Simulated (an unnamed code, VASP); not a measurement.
# Cross-check of PbSe (Clausthalite) between VASP and the unnamed code, part 2 of 2

Aim: how closely do two programs agree when they are given the same cell, functional and k mesh? The cell is taken from a series of runs on this material, whose earlier steps may have relaxed, scaled, displaced or heated it; both programs get it as it stands.

VASP 6.6.1 and the unnamed code.

So far: Set-up; VASP: zone-centre phonons, PBE.

In doubt: the program warns that the response may not be converged on this k-mesh, which bears on the force constants and all frequencies.

## Step 3: unnamed code: zone-centre phonons, PBE

Level of this step: the unnamed code beside VASP: Kohn-Sham DFT, plane waves, PBE (unnamed code).

The unnamed code runs on its PAW soft_1 files.

The same cell, functional and mesh now go to the unnamed code, which takes its cutoff from its data sets.

Input file input.yaml:

```yaml
crystal:
  lattice:
    - [0.0, 3.0985011176, 3.0985011176]
    - [3.0985011176, 0.0, 3.0985011176]
    - [3.0985011176, 3.0985011176, 0.0]
  atoms:
    - { symbol: Se, position: [0.5, 0.5, 0.5] }
    - { symbol: Pb, position: [0.0, 0.0, 0.0] }
kpoints:
  mp_grid: { grid: [16, 16, 16] }
hamiltonian:
  xc: pbe
  pseudopotentials: { kind: paw, paw: { folder: soft_1 } }
scf:
  occupations: { method: fixed }
output:
  eigenvalues: true
phonons:
  method: dfpt
  dielectric: true
  rigid_motions: translations
```

The run is started by

```
$ dft run input.yaml --threads 4 --pin off --max-ram 10240MiB --backend cpu --events-out ev --progress --plain --runs-dir out
```

Numbers of over 12 decimals in the logs are rounded to 6 here.

Log:

```text
Engine: dft, x86_64-unknown-linux-gnu
Pseudopotentials: kind: paw
Pseudopotential: Se, paw, valence charge 16, recommended cutoff 420 eV (normal), soft_1/Se.paw
Pseudopotential: Pb, paw, valence charge 14, recommended cutoff 420 eV (normal), soft_1/Pb.paw
Functional definition: PBE
  parameter kappa = 0.804
  parameter beta = 0.066725
  exchange = pbe_x(kappa = kappa, mu = beta*pi^2/3)
  correlation = pbe_c(beta = beta)
Crystal: 2 atoms, lattice volume = 59.496 Å³
Basis set: ecut = 420 eV, 1211 PW (Γ), exchange–correlation on 60×60×60 points (8 copies of the dense FFT grid, shifted against one another)
Bands: 19, of which v1, the nominal top of the filled ones, is band 15 counted from 1 (14 counted from 0)
Symmetry: 48 space group operations
k-points: 349 of 4096 (irreducible under 8 space group operations, time reversal used)
Non-local potential: Se, projectors of the file, l = 0: 2, l = 1: 2, l = 2: 3, l = 3: 1
Non-local potential: Pb, projectors of the file, l = 0: 2, l = 1: 2, l = 2: 2, l = 3: 1
PAW form: soft (Blöchl's): semilocal exchange-correlation on the pseudo side does not see the compensation charge
PAW one-centre angular grid: Se, 590 points (default); XC on 64 Gauss nodes
PAW one-centre angular grid: Pb, 590 points (default); XC on 64 Gauss nodes
Initial density: superposition of atomic densities (chi_scale 0.1, normalization cell, long waves kept (reshape's long-wave potential 0.00 eV rms))
Initial wavefunctions: pseudopotential atomic-orbital guess
Functional: x = pbe(κ = 0.804, μ = 0.219515), c = pbe(β = 0.066725)
SCF iter   1: F=—  HF=-17379.150877 eV  |F-HF|=—  |Δ(HF+E_count)|=         —  Δρ=2.13e-2  dr2=4.50e-1  ethr=3.10e-3  ⟨swp⟩=5.0  Hψ=27441  notcnv=0  defer=583
preconditioner: auto → none  [insulator: Δε(μ)=0.589 eV  Ē_g=15.117 eV  n_scr=14 (ndim 8)  ℏωp=21.5 eV  f_vac=0.000  ε∞_Penn≈3.0]
SCF iter   2: F=—  HF=-17379.059745 eV  |F-HF|=—  |Δ(HF+E_count)|=   9.11e-2  Δρ=9.47e-3  dr2=5.49e-2  ethr=1.50e-3  ⟨swp⟩=2.8  Hψ=11419  notcnv=0  defer=652
SCF iter   3: F=—  HF=-17379.049124 eV  |F-HF|=—  |Δ(HF+E_count)|=   1.06e-2  Δρ=4.42e-3  dr2=1.13e-2  ethr=1.83e-4  ⟨swp⟩=2.8  Hψ=13280  notcnv=0  defer=656
SCF iter   4: F=—  HF=-17379.050170 eV  |F-HF|=—  |Δ(HF+E_count)|=   1.05e-3  Δρ=1.89e-3  dr2=2.07e-3  ethr=3.75e-5  ⟨swp⟩=3.0  Hψ=12451  notcnv=0  defer=677
SCF iter   5: F=—  HF=-17379.050338 eV  |F-HF|=—  |Δ(HF+E_count)|=   1.68e-4  Δρ=3.82e-4  dr2=8.73e-5  ethr=6.89e-6  ⟨swp⟩=2.9  Hψ=12399  notcnv=0  defer=677
SCF iter   6: F=—  HF=-17379.050370 eV  |F-HF|=—  |Δ(HF+E_count)|=   3.18e-5  Δρ=4.60e-5  dr2=1.26e-6  ethr=2.91e-7  ⟨swp⟩=3.0  Hψ=11774  notcnv=0  defer=584
SCF iter   7: F=—  HF=-17379.050369 eV  |F-HF|=—  |Δ(HF+E_count)|=   9.13e-7  Δρ=4.67e-6  dr2=1.05e-8  ethr=4.19e-9  ⟨swp⟩=2.0  Hψ=8572  notcnv=0
SCF iter   8: F=—  HF=-17379.050369 eV  |F-HF|=—  |Δ(HF+E_count)|=   7.14e-9  Δρ=1.04e-6  dr2=4.25e-10  ethr=3.51e-11  ⟨swp⟩=2.0  Hψ=11866  notcnv=0
SCF iter   9: F=-17379.050369 eV  HF=-17379.050369 eV  |F-HF|=7.28e-12  |Δ(HF+E_count)|=  4.04e-10  Δρ=1.55e-7  dr2=1.38e-11  ethr=1.00e-12  ⟨swp⟩=8.6  Hψ=43343  notcnv=0
SCF 1 converged in 9 iterations: F = -17379.050369 eV  dr2 = 1.38e-11
  greatest PAW one-centre occupation: 1.000 electrons in one spin orbital (limit 2), on the Se atom at site 0 (counted from 0), in its partial waves of l = 2
DFPT response loops at Γ: preconditioner auto → none (the input reference at scf.mixing.eps_inf says where Resta's filter doesn't serve); β = 0.50; Broyden in place of MSR1
── the response to a field inside a basis, on 16×16×16 k-points: an SCF that follows is theirs, and a resumed run solves both again ──
Bands: 16, of which v1, the nominal top of the filled ones, is band 15 counted from 1 (14 counted from 0)
k-points: 408 of 4096 (irreducible under 12 space group operations)
Initial density: handed on by an earlier stage of this run
Initial wavefunctions: pseudopotential atomic-orbital guess (no wavefunctions were taken with the density)
Eigensolver: Dense (408 Hₖ)
SCF iter   1: F=—  HF=-17379.046054 eV  |F-HF|=—  |Δ(HF+E_count)|=         —  Δρ=1.01e-4  dr2=1.39e-6  ethr=1.00e-1
preconditioner: auto → none  [insulator: Δε(μ)=0.539 eV  Ē_g=13.277 eV  n_scr=14 (ndim 8)  ℏωp=21.5 eV  f_vac=0.024  ε∞_Penn≈3.6]
SCF iter   2: F=—  HF=-17379.046055 eV  |F-HF|=—  |Δ(HF+E_count)|=   9.39e-7  Δρ=4.95e-5  dr2=3.52e-7  ethr=4.65e-9
SCF iter   3: F=-17379.046055 eV  HF=-17379.046055 eV  |F-HF|=2.08e-9  |Δ(HF+E_count)|=   5.25e-7  Δρ=1.12e-5  dr2=3.93e-8  ethr=1.17e-9
SCF 1 converged in 3 iterations: F = -17379.046055 eV  dr2 = 3.93e-8
DFPT response loops at Γ: mixed as the last ones told, above
WARN: field response: ε∞ stands inside a basis, on 16×16×16 points; the force constants stand on the 16×16×16 k-mesh, whose period is 13.27 times the interband length at k = (0.0000, 0.0000, -0.5000), direct gap 0.411 eV, under 14: take them and everything formed from them as unconverged, and compare with a denser kpoints.mp_grid
SCF converged after 9 iterations
Free energy (F): -17379.050369 eV
Harris-Foulkes:  -17379.050369 eV  (|F-HF|=7.28e-12)
Internal energy: -17379.050369 eV  (E = F + TS)
E sigma→0 (E₀):  -17379.050369 eV
Fermi energy:    8.341122 eV
--- Per-component energies (eV) ---
  E_band       = -441.112261
  E_kinetic    = 401.932180
  E_local      = -3777.820112  (includes V_loc(G=0)·N_el)
  E_nonlocal   = -49.223610
  E_hartree    = 1833.476752
  E_xc         = -291.621058
  E_vxc        = -229.001743  (∫ρ·V_xc dr)
  E_paw        = -12520.877750  (= ΣΔE_a)
  E_vpaw       = -453.951981  (= ΣTr[D̂ρ^β])
  E_aug_tail   = -0.000361  (compensation charges beyond the density's cutoff)
  E_ewald      = -2974.916410
  E_smearing   = -0.000000  (= −TS)
  E_closure    = 0.000000  (closes the sum)
  Σ components = -17379.050369   (vs F -17379.050369, Δ=0.00e0)
--- Band table (eV; the first three rows and the last of 349) ---
  k-point 0: bands = [... 11 lower, 2.0066, 6.6562, 6.6562, 6.6562, 13.0012, 13.0012, 13.0012, 14.9716]
  k-point 1: bands = [... 11 lower, 1.9149, 6.6658, 6.6658, 6.7203, 12.6756, 12.8164, 12.8164, 14.8998]
  k-point 2: bands = [... 11 lower, 1.6621, 6.6947, 6.6947, 6.8920, 11.9879, 12.3730, 12.3730, 14.7841]
  k-point 348: bands = [... 11 lower, 0.4830, 4.4128, 4.4128, 7.6448, 10.2897, 13.2938, 13.2938, 16.0356]
--- Phonons (Γ-DFPT): 2 representative perturbations + reference, on 349 of 4096 k-points (Σ response iterations 6) ---
  k mesh reduced under 8 symmetry operations, with k and −k counted as one. Each operation leaves every solved perturbation unchanged. A smaller set is not considered because the run solves the response to a homogeneous field
  ASR residual: 1.915e-4 → 0.000e0 eV/Å²; symmetrization residual: 3.753e-6 eV/Å²
  ASR residual per site (eV/Å²): 5.16e-5 1.92e-4
  Γ frequencies (cm⁻¹): 0.00 0.00 0.00 37.73 37.73 37.73
  ε∞ (high-frequency dielectric tensor):
       20.387997    -0.000000     0.000000
       -0.000000    20.387997     0.000000
        0.000000     0.000000    20.387997
  ε⁰ (static dielectric tensor: ions relaxed, cell fixed):
      256.473969     0.000000    -0.000000
        0.000000   256.473969    -0.000000
       -0.000000    -0.000000   256.473969
  ε⁰ − ε∞ (ionic part):
      236.085972     0.000000    -0.000000
        0.000000   236.085972    -0.000000
       -0.000000    -0.000000   236.085972
  softest optical mode at Γ: 37.73 cm⁻¹; the repairs (sum rule, projections) moved no ω² at Γ by more than (0.57 cm⁻¹)²
  Born effective charges Z* (e; rows j = field, columns β = displacement):
    site 0:
        -4.81977   -0.00000    0.00000
         0.00000   -4.81977   -0.00000
         0.00000    0.00000   -4.81977
    site 1:
         4.81977    0.00000   -0.00000
        -0.00000    4.81977    0.00000
        -0.00000   -0.00000    4.81977
  Z* charge neutrality: 5.398e-4 e pre-enforcement
  solved inside a basis spanned on kpoints, on 16×16×16 k-points, its susceptibility summed on 20×20×20: ε∞ is read to err by 9.8e-2, Z* by 3.4e-2 e (field_mesh: kpoints solves on kpoints); Z* is corrected for what the basis lacks
  optical modes at Γ without the LO–TO term, one row a degenerate level:
      ω (cm⁻¹)  modes    IR ((D/Å)²/amu)
         37.73      3            28.1193
  optical modes at Γ + LO–TO along q̂ = [1.0000, 0.0000, 0.0000]:
      ω (cm⁻¹)  modes    IR ((D/Å)²/amu)
         37.73      2            18.7462
        133.81      1             9.3731
  optical modes at Γ + LO–TO along q̂ = [0.0000, 1.0000, 0.0000]:
      ω (cm⁻¹)  modes    IR ((D/Å)²/amu)
         37.73      2            18.7462
        133.81      1             9.3731
  optical modes at Γ + LO–TO along q̂ = [0.0000, 0.0000, 1.0000]:
      ω (cm⁻¹)  modes    IR ((D/Å)²/amu)
         37.73      2            18.7462
        133.81      1             9.3731
```

Run time: 3.3 min. Hardware: 4 threads of Intel Xeon at 2.50GHz (Skylake/Cascade Lake), shared host; peak memory 1.7 GiB.

## Step 4: Differences

Known differences besides the potentials themselves: fixed occupations in the unnamed code, narrow Gaussian smearing in VASP; VASP's response is taken on the typed mesh, the unnamed code refines its own for the field response alone; the data sets hold 30 valence electrons in the unnamed code (on its PAW soft_1 files) and 20 in VASP; the cutoff is 420 eV in the unnamed code and 500 eV in VASP. Total energies have different zeros and are not compared.

Both answers:

```
                                     quantity  unnamed  VASP  difference
                                        ε∞ xx   20.39  20.61     -1.07 %
                                        ε∞ yy   20.39  20.61     -1.07 %
                                        ε∞ zz   20.39  20.61     -1.07 %
Born charge of Se1 (mean of the diagonal) (e)   -4.82  -4.80       -0.02
Born charge of Pb2 (mean of the diagonal) (e)    4.82   4.80       +0.02
                   optical mode 1 to 3 (cm⁻¹)    37.7   38.4        -0.6
```

Modes are paired by rising frequency, not by their patterns, so a pair may set unlike modes beside each other; they are those without the splitting of longitudinal modes.

## Step 5: Summary of results

```
r.m.s. difference of the optical zone-centre modes, each program's sorted by frequency (zone-centre phonons, PBE) : 0.64 cm⁻¹
difference in ε∞ xx (zone-centre phonons, PBE)                                                                    : -1.1 %
```

The r.m.s. difference of the optical zone-centre modes, each program's sorted by frequency is 0.64 cm⁻¹ (zone-centre phonons, PBE). The data sets hold unlike numbers of valence electrons (30 in the unnamed code and 20 in VASP), so part of the differences may come from the potentials. Among the rows given in per cent, the largest difference of the zone-centre phonons, PBE pair is in ε∞ xx, -1.1 %. How closely two codes agree says nothing of how well the functional describes the real material.

[Lines on the potential files, build, host, timing and source positions are cut from VASP's logs without a mark.]

[Logs are printed without paths, hosts, clocks, repeated set-up lines and the standing remarks that a program may print on its own settings, such as how far it seeks lower states.]

[Hosts, paths, dates, database ids (printed as entryN), source tags and the programs' standing remarks are cut or masked in the printed files.]

[VASP runs that did not converge can be left out without a line of their own.]
